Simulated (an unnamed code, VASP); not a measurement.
**Cross-check of BP between VASP and the unnamed code**

One calculation is typed for both programs; each brings its own data sets. How far apart do they land? The cell is taken from a series of runs on this material, whose earlier steps may have relaxed, scaled, displaced or heated it; both programs get it as it stands.

Calculated with the unnamed code; plane waves, with VASP 6.6.1 beside it; LDA.

### 1. The starting structure

The structure is cubic, space group F-43m (No. 216). The conventional cell has a = 4.367 Å, b = 4.367 Å, c = 4.367 Å, α = 90.00°, β = 90.00°, γ = 90.00°. B has 4 P at 1.89 Å nearest. Nearest to P lie 4 B at 1.89 Å. Farther neighbours are not listed.

### 2. VASP: single point, LDA, pair 1

A single point takes one fixed geometry, so differences don't come from the geometry; what else differs is listed under the comparison.

Lines of VASP's logs that name or quote its potential files are left out.

INCAR

```
SYSTEM = BP
PREC = Accurate
ENCUT = 500
EDIFF = 1E-06
NELM = 120
ISMEAR = 0
SIGMA = 0.02
LREAL = .FALSE.
ALGO = Normal
GGA = PW92
NBANDS = 10
LORBIT = 11
LWAVE = .FALSE.
LCHARG = .FALSE.
ISIF = 2
LASPH = .TRUE.
GGA_COMPAT = .FALSE.
EFERMI = MIDGAP
```

POSCAR

```
BP
1.0
    0.0000000000      2.1837451364      2.1837451364
    2.1837451364      0.0000000000      2.1837451364
    2.1837451364      2.1837451364      0.0000000000
B P
1 1
Direct
    0.0000000000      0.0000000000      0.0000000000
    0.7500000000      0.7500000000      0.7500000000
```

KPOINTS

```
Automatic mesh
0
Gamma
12 12 12
0 0 0
```

The projector-augmented-wave data sets are B and P (LDA family, release 64).

The run is started by

```console
> mpirun -np 1 vasp_std
```

Numbers of over 12 decimals in the logs are rounded to 6 here.

Log:

```text
[banner, memory and clock lines left out]
running    1 mpi-ranks, on    1 nodes
 distrk:  each k-point on    1 cores,    1 groups
 distr:  one band on    1 cores,    1 groups

 POSCAR found type information on POSCAR B P
 POSCAR found :  2 types and       2 ions
|                                                                             |
|               ----> ADVICE to this user running VASP <----                  |
|                                                                             |
|     You enforced a specific xc type in the INCAR file but a different       |
|     [... a line on the potential file left out ...]
|     I HOPE YOU KNOW WHAT YOU ARE DOING!                                     |
|                                                                             |

 LDA part: xc-table for (Slater(with rela. corr.)+PW92), standard interpolation
 POSCAR, INCAR and KPOINTS ok, starting setup
 FFT: planning ... GRIDC
 FFT: planning ... GRID_SOFT
 FFT: planning ... GRID
 WAVECAR not read
 entering main loop
       N       E                     dE             d eps       ncg     rms          rms(c)
DAV:   1     0.670765935122E+01    0.67077E+01   -0.39887E+03  1456   0.700E+02
DAV:   2    -0.149954508651E+02   -0.21703E+02   -0.20867E+02  2022   0.115E+02
DAV:   3    -0.154336611330E+02   -0.43821E+00   -0.43753E+00  1772   0.152E+01
DAV:   4    -0.154351748954E+02   -0.15138E-02   -0.15136E-02  1762   0.104E+00
DAV:   5    -0.154351806543E+02   -0.57589E-05   -0.57588E-05  1746   0.590E-02    0.865E+00
DAV:   6    -0.144857495221E+02    0.94943E+00   -0.20560E+00  1614   0.707E+00    0.456E+00
DAV:   7    -0.143301962236E+02    0.15555E+00   -0.40514E-01  1834   0.343E+00    0.140E+00
DAV:   8    -0.143165917282E+02    0.13604E-01   -0.38447E-02  1712   0.114E+00    0.280E-01
DAV:   9    -0.143166322155E+02   -0.40487E-04   -0.73531E-04  1632   0.213E-01    0.189E-01
DAV:  10    -0.143166260463E+02    0.61691E-05   -0.13611E-04  1600   0.705E-02    0.379E-02
DAV:  11    -0.143166275395E+02   -0.14931E-05   -0.67219E-06  1700   0.142E-02    0.419E-02
DAV:  12    -0.143166273213E+02    0.21815E-06   -0.15054E-06   840   0.601E-03
   1 F= -.14316627E+02 E0= -.14316627E+02  d E =0.000000E+00
```

OUTCAR, selected parts (step 2):

```text
ion  position               nearest neighbor table
   1  0.000  0.000  0.000-   2 1.89   2 1.89   2 1.89   2 1.89
   2  0.750  0.750  0.750-   1 1.89   1 1.89   1 1.89   1 1.89

  LATTYP: Found a face centered cubic cell.
 ALAT       =     4.3674902728

 Subroutine GETGRP returns: Found 24 space group operations
 (whereof 24 operations were pure point group operations)

The static configuration has the point symmetry T_d .

 Found     72 irreducible k-points:

   k-points           NKPTS =     72   k-points in BZ     NKDIM =     72   number of bands    NBANDS=     10

   dimension x,y,z NGX =    24 NGY =   24 NGZ =   24
   dimension x,y,z NGXF=    48 NGYF=   48 NGZF=   48

   ENCUT  =  500.0 eV  36.75 Ry    6.06 a.u.   5.63  5.63  5.63*2*pi/ulx,y,z

   NELECT =       8.0000    total number of electrons

 k-points in reciprocal lattice and weights: Automatic mesh
   0.00000000  0.00000000  0.00000000       0.001
   0.08333333  0.00000000  0.00000000       0.005
   0.16666667  0.00000000  0.00000000       0.005
   0.25000000  0.00000000  0.00000000       0.005
   0.33333333  0.00000000  0.00000000       0.005
   0.41666667  0.00000000  0.00000000       0.005
   0.50000000  0.00000000  0.00000000       0.002
   0.08333333  0.08333333  0.00000000       0.003
   0.16666667  0.08333333  0.00000000       0.014
[...]
-0.33333333  0.50000000  0.16666667       0.007
  -0.25000000  0.50000000  0.25000000       0.003

 average (electrostatic) potential at core
       1 -28.3270       2 -80.9049

 E-fermi :   9.3491

 k-point     1 :       0.0000    0.0000    0.0000
  band No.  band energies     occupation
      1      -7.6043      2.00000
      2       8.8291      2.00000
      3       8.8291      2.00000
      4       8.8291      2.00000
      5      12.4173      0.00000
      6      12.4173      0.00000
      7      12.4173      0.00000
      8      18.0091      0.00000
      9      20.9600      0.00000
    ...

 k-point     2 :       0.0833    0.0000    0.0000
  band No.  band energies     occupation
      1      -7.4673      2.00000
      2       7.8161      2.00000
      3       8.5961      2.00000
      4       8.5961      2.00000
      5      12.7411      0.00000
      6      12.7411      0.00000
      7      12.8387      0.00000
      8      18.2730      0.00000
      9      20.7576      0.00000
    ...

 k-point     3 :       0.1667    0.0000    0.0000
  band No.  band energies     occupation
      1      -7.0587      2.00000
      2       5.8184      2.00000
      3       8.1090      2.00000
      4       8.1090      2.00000
      5      13.2680      0.00000
      6      13.3922      0.00000
      7      13.3922      0.00000
      8      18.8620      0.00000
      9      20.0112      0.00000
    ...

  Total        2.1688892      2.1688892      2.1688892     -0.0000000     -0.0000000      0.0000000
  in kB      166.8445758    166.8445758    166.8445758     -0.0000000     -0.0000000      0.0000000
  external PRESSURE =     166.8445758 kB  Pullay stress =       0.0000000 kB

  energy-cutoff  :      500.00
  volume of cell :       20.83
      direct lattice vectors                 reciprocal lattice vectors
     0.000000000  2.183745136  2.183745136    -0.228964448  0.228964448  0.228964448
     2.183745136  0.000000000  2.183745136     0.228964448 -0.228964448  0.228964448
     2.183745136  2.183745136  0.000000000     0.228964448  0.228964448 -0.228964448

 POSITION                                       TOTAL-FORCE (eV/Angst)
 -----------------------------------------------------------------------------------
      0.00000      0.00000      0.00000        -0.000000      0.000000      0.000000
      3.27562      3.27562      3.27562         0.000000     -0.000000     -0.000000
 -----------------------------------------------------------------------------------
    total drift:                               -0.000000     -0.000000     -0.000000

  FREE ENERGIE OF THE ION-ELECTRON SYSTEM (eV)
  ---------------------------------------------------
  free  energy   TOTEN  =       -14.3166273213 eV

  energy  without entropy=      -14.3166273213  energy(sigma->0) =      -14.31662732

 total charge
# of ion       s       p       d       tot
------------------------------------------
    1        0.690   1.431   0.000   2.121
    2        0.997   1.658   0.000   2.656
--------------------------------------------------
tot          1.687   3.089   0.000   4.776

[... 3 further parts left out ...]
```

The run ends at a pressure of 16.68 GPa.

### 3. The unnamed code: single point, LDA, pair 1

The unnamed code runs on its PAW soft_1 files.

The same cell, functional (in two slightly different forms), mesh and smearing now go to the unnamed code, which takes its cutoff from its data sets.

input.yaml

```yaml
crystal:
  lattice:
    - [0.0, 2.1837451364, 2.1837451364]
    - [2.1837451364, 0.0, 2.1837451364]
    - [2.1837451364, 2.1837451364, 0.0]
  atoms:
    - { symbol: B, position: [0.0, 0.0, 0.0] }
    - { symbol: P, position: [0.75, 0.75, 0.75] }
kpoints:
  mp_grid: { grid: [12, 12, 12] }
hamiltonian:
  xc: lda
  pseudopotentials: { kind: paw, paw: { folder: soft_1 }, xc_functional: pbe }
scf:
  occupations: { method: gaussian, width: 0.02 }
output:
  forces: true
  stress: true
  eigenvalues: true
```

The run is started by

```console
> dft run input.yaml --threads 4 --pin off --max-ram 10240MiB --backend cpu --events-out ev --progress --plain --runs-dir out
```

Log:

```text
Engine: dft, aarch64-unknown-linux-gnu
Pseudopotentials: kind: paw
Pseudopotential: B, paw, valence charge 3, recommended cutoff 420 eV (normal), soft_1/B.paw
Pseudopotential: P, paw, valence charge 5, recommended cutoff 420 eV (normal), soft_1/P.paw
Functional definition: SPW92
  exchange = slater_x
  correlation = pw_c
Crystal: 2 atoms, lattice volume = 20.827 Å³
Basis set: ecut = 420 eV, 411 PW (Γ)
Bands: 8, of which v1, the nominal top of the filled ones, is band 4 counted from 1 (3 counted from 0)
Symmetry: 24 space group operations
Space group: F-43m (ITA 216), of the structure as read, at distance tolerance 2.8e-5 Å
k-points: 72 of 1728 (time reversal used)
Non-local potential: B, projectors of the file, l = 0: 2, l = 1: 2, l = 2: 1
Non-local potential: P, projectors of the file, l = 0: 2, l = 1: 2, l = 2: 1
PAW form: soft (Blöchl's): semilocal exchange-correlation on the pseudo side does not see the compensation charge
PAW frozen core: B, regenerated for the run's functional, and the local potential with it (the file was generated under x = pbe(κ = 0.804, μ = 0.219515), c = pbe(β = 0.066725))
PAW frozen core: P, regenerated for the run's functional, and the local potential with it (the file was generated under x = pbe(κ = 0.804, μ = 0.219515), c = pbe(β = 0.066725))
PAW one-centre angular grid: B, 110 points (default); XC on 64 Gauss nodes
PAW one-centre angular grid: P, 110 points (default); XC on 64 Gauss nodes
Initial density: superposition of atomic densities (chi_scale 0.1, normalization cell, long waves kept (reshape's long-wave potential 0.00 eV rms))
Initial wavefunctions: pseudopotential atomic-orbital guess
Functional: x = slater, c = lda
SCF iter   1: F=—  HF=-877.595178 eV  |F-HF|=—  |Δ(HF+E_count)|=         —  Δρ=1.11e-1  dr2=2.82e0  ethr=3.10e-3  ⟨swp⟩=6.3  Hψ=5384  notcnv=0
preconditioner: auto → none  [insulator: Δε(μ)=2.074 eV  Ē_g=13.835 eV  σ=0.020 eV  W_gap=1.00  n_scr=0 (ndim 8)  ℏωp=23.0 eV  f_vac=0.000  D(μ)=0.00/eV (n_scr^D=0)  ε∞_Penn≈3.8]
SCF iter   2: F=—  HF=-876.608729 eV  |F-HF|=—  |Δ(HF+E_count)|=   9.86e-1  Δρ=3.21e-2  dr2=1.59e-1  ethr=3.10e-3  ⟨swp⟩=3.0  Hψ=1823  notcnv=0
SCF iter   3: F=—  HF=-876.551942 eV  |F-HF|=—  |Δ(HF+E_count)|=   5.68e-2  Δρ=1.12e-2  dr2=1.60e-2  ethr=1.98e-3  ⟨swp⟩=3.0  Hψ=1152  notcnv=0
SCF iter   4: F=—  HF=-876.546886 eV  |F-HF|=—  |Δ(HF+E_count)|=   5.06e-3  Δρ=1.68e-3  dr2=2.67e-4  ethr=2.00e-4  ⟨swp⟩=3.0  Hψ=1152  notcnv=0
SCF iter   5: F=—  HF=-876.546822 eV  |F-HF|=—  |Δ(HF+E_count)|=   6.46e-5  Δρ=6.01e-5  dr2=2.81e-7  ethr=3.34e-6  ⟨swp⟩=2.8  Hψ=877  notcnv=0
SCF iter   6: F=—  HF=-876.546823 eV  |F-HF|=—  |Δ(HF+E_count)|=   9.11e-7  Δρ=1.16e-5  dr2=1.21e-8  ethr=1.25e-9  ⟨swp⟩=6.8  Hψ=3401  notcnv=0
SCF iter   7: F=-876.546823 eV  HF=-876.546823 eV  |F-HF|=4.64e-11  |Δ(HF+E_count)|=   1.30e-9  Δρ=5.94e-7  dr2=7.77e-11  ethr=1.51e-10  ⟨swp⟩=1.8  Hψ=1784  notcnv=0
SCF 1 converged in 7 iterations: F = -876.546823 eV  dr2 = 7.77e-11
  greatest PAW one-centre occupation: 0.767 electrons in one spin orbital (limit 2), on the P atom at site 1 (counted from 0), in its partial waves of l = 0
SCF converged after 7 iterations
Free energy (F): -876.546823 eV
Harris-Foulkes:  -876.546823 eV  (|F-HF|=4.64e-11)
Internal energy: -876.546823 eV  (E = F + TS)
E sigma→0 (E₀):  -876.546823 eV
Fermi energy:    11.171524 eV
--- Per-component energies (eV) ---
  E_band       = 29.938113
  E_kinetic    = 126.933448
  E_local      = -55.143143  (includes V_loc(G=0)·N_el)
  E_nonlocal   = 42.229142
  E_hartree    = 15.722099
  E_xc         = -108.110035
  E_vxc        = -103.969122  (∫ρ·V_xc dr)
  E_paw        = -601.704230  (= ΣΔE_a)
  E_vpaw       = -11.556355  (= ΣTr[D̂ρ^β])
  E_aug_tail   = 0.000008  (compensation charges beyond the density's cutoff)
  E_ewald      = -296.637297
  E_core_change = 0.163186  (= ΣΔE_core)
  E_smearing   = -0.000000  (= −TS)
  E_closure    = -0.000000  (closes the sum)
  Σ components = -876.546823   (vs F -876.546823, Δ=0.00e0)
--- Forces (eV/Å), atoms counted from 1 ---
  atom   1  B     -0.00000000    -0.00000000    -0.00000000
  atom   2  P      0.00000000     0.00000000     0.00000000
  max |Σ_I F_I| component: 3.61e-16 eV/Å
--- Stress (GPa, compression-positive) ---
       17.117129       0.000000      -0.000000
        0.000000      17.117129       0.000000
       -0.000000       0.000000      17.117129
  P = ⅓ Tr σ = 17.1171 GPa (171.171 kbar)
--- Band table (eV; the first three rows and the last of 72) ---
  k-point 0: bands = ["-5.7864", "10.6539", "10.6539", "10.6539", "14.2360", "14.2360", "14.2360", "19.8025"]
  k-point 1: bands = ["-5.6494", "9.6413", "10.4211", "10.4211", "14.5585", "14.5585", "14.6535", "20.0703"]
  k-point 2: bands = ["-5.2411", "7.6431", "9.9343", "9.9343", "15.0757", "15.2066", "15.2066", "20.6672"]
  k-point 71: bands = ["0.0423", "2.2521", "4.2944", "4.4857", "15.8714", "17.5934", "18.5307", "18.7721"]
```

Wall time 0.68 s (4 threads of Arm Neoverse V1, shared host); peak memory 0.26 GiB.

In the SCF lines HF is the Harris–Foulkes energy and dr2 the Hartree energy of the density residual, in eV; the loop may stop once dr2 is under the threshold and the program's other checks hold. Hψ counts applications of the Hamiltonian.

The run ends at a pressure of 17.12 GPa.

### 4. Differences

Known differences besides the potentials themselves: the cutoff is 420 eV in the unnamed code and 500 eV in VASP; VASP's log shows a relativistic correction to its local exchange, the unnamed code's none. Total energies have different zeros and are not compared.

The two programs side by side:

```
              quantity  unnamed  VASP  difference
        pressure (GPa)   17.12  16.68       +0.43
gap on the k mesh (eV)   1.035  1.040      -0.005
```

A gap on the mesh is an upper bound, since the band edges may lie between its points.

### 5. The unnamed code: single point, LDA, pair 2

With cell and atoms fixed, the geometry can't cause a difference; cores, projectors, grids and the points listed under the comparison can. The cell compared in this pair holds 20.37 Å³, against 20.83 Å³ for the pair before.

The cell is taken from a series of runs on this material, whose earlier steps may have relaxed, scaled, displaced or heated it; both programs get it as it stands.

input.yaml, the sections that differ from step 3:

```yaml
crystal:
  lattice:
    - [0.0, 2.1678048226, 2.1678048226]
    - [2.1678048226, 0.0, 2.1678048226]
    - [2.1678048226, 2.1678048226, 0.0]
  atoms:
    - { symbol: B, position: [0.0, 0.0, 0.0] }
    - { symbol: P, position: [0.75, 0.75, 0.75] }
# kpoints, hamiltonian, scf, output: as in step 3
```

Log:

```text
[...]
Crystal: 2 atoms, lattice volume = 20.375 Å³
Basis set: ecut = 420 eV, 411 PW (Γ)
Bands: 8, of which v1, the nominal top of the filled ones, is band 4 counted from 1 (3 counted from 0)
Symmetry: 24 space group operations
[...]
k-points: 72 of 1728 (time reversal used)
[...]
Free energy (F): -876.490930 eV
[...]
Internal energy: -876.490930 eV  (E = F + TS)
E sigma→0 (E₀):  -876.490930 eV
Fermi energy:    11.481147 eV
[...]
--- Stress (GPa, compression-positive) ---
       22.525373       0.000000      -0.000000
        0.000000      22.525373       0.000000
       -0.000000       0.000000      22.525373
  P = ⅓ Tr σ = 22.5254 GPa (225.254 kbar)
--- Band table (eV; the first three rows and the last of 72) ---
[...]
[key lines of the parts left out:]
SCF converged after 7 iterations
```

It took 0.71 s on 4 threads of Arm Neoverse V1, shared host; peak memory 0.26 GiB.

The run ends at a pressure of 22.53 GPa.

### 6. VASP: single point, LDA, pair 2

The same cell, functional (in two slightly different forms), mesh and smearing now go to VASP, with its own data sets.

INCAR is that of step 2.

POSCAR

```
BP
1.0
    0.0000000000      2.1678048226      2.1678048226
    2.1678048226      0.0000000000      2.1678048226
    2.1678048226      2.1678048226      0.0000000000
B P
1 1
Direct
    0.0000000000      0.0000000000      0.0000000000
    0.7500000000      0.7500000000      0.7500000000
```

KPOINTS is that of step 2.

The run is started by

```console
> mpirun -np 1 vasp_std
```

Log:

```text
[banner, memory and clock lines left out]
running    1 mpi-ranks, on    1 nodes
[...]
[... a notice as in an earlier step ...]

 LDA part: xc-table for (Slater(with rela. corr.)+PW92), standard interpolation
 POSCAR, INCAR and KPOINTS ok, starting setup
[...]
entering main loop
       N       E                     dE             d eps       ncg     rms          rms(c)
DAV:   1     0.740651244171E+01    0.74065E+01   -0.39138E+03  1448   0.696E+02
DAV:   2    -0.149154076811E+02   -0.22322E+02   -0.21332E+02  2022   0.116E+02
DAV:   3    -0.154406030341E+02   -0.52520E+00   -0.52368E+00  1784   0.159E+01
DAV:   4    -0.154425758787E+02   -0.19728E-02   -0.19726E-02  1748   0.112E+00
[...]
DAV:  10    -0.142618152891E+02    0.66975E-05   -0.13492E-04  1610   0.702E-02    0.387E-02
DAV:  11    -0.142618166876E+02   -0.13984E-05   -0.65700E-06  1682   0.142E-02    0.428E-02
DAV:  12    -0.142618164967E+02    0.19091E-06   -0.13870E-06   836   0.584E-03
   1 F= -.14261816E+02 E0= -.14261816E+02  d E =0.000000E+00
```

Hardware: 1 MPI rank of Intel Xeon Platinum 8488C (Sapphire Rapids), shared host.

(Continued in part 2 of 2.)

[Lines on the potential files, build, host, timing and source positions are cut from VASP's logs without a mark.]

[Logs are printed without paths, hosts, clocks, repeated set-up lines and the standing remarks that a program may print on its own settings, such as how far it seeks lower states.]

[Hosts, paths, dates, database ids (printed as entryN), source tags and the programs' standing remarks are cut or masked in the printed files.]

[VASP runs that did not converge can be left out without a line of their own.]
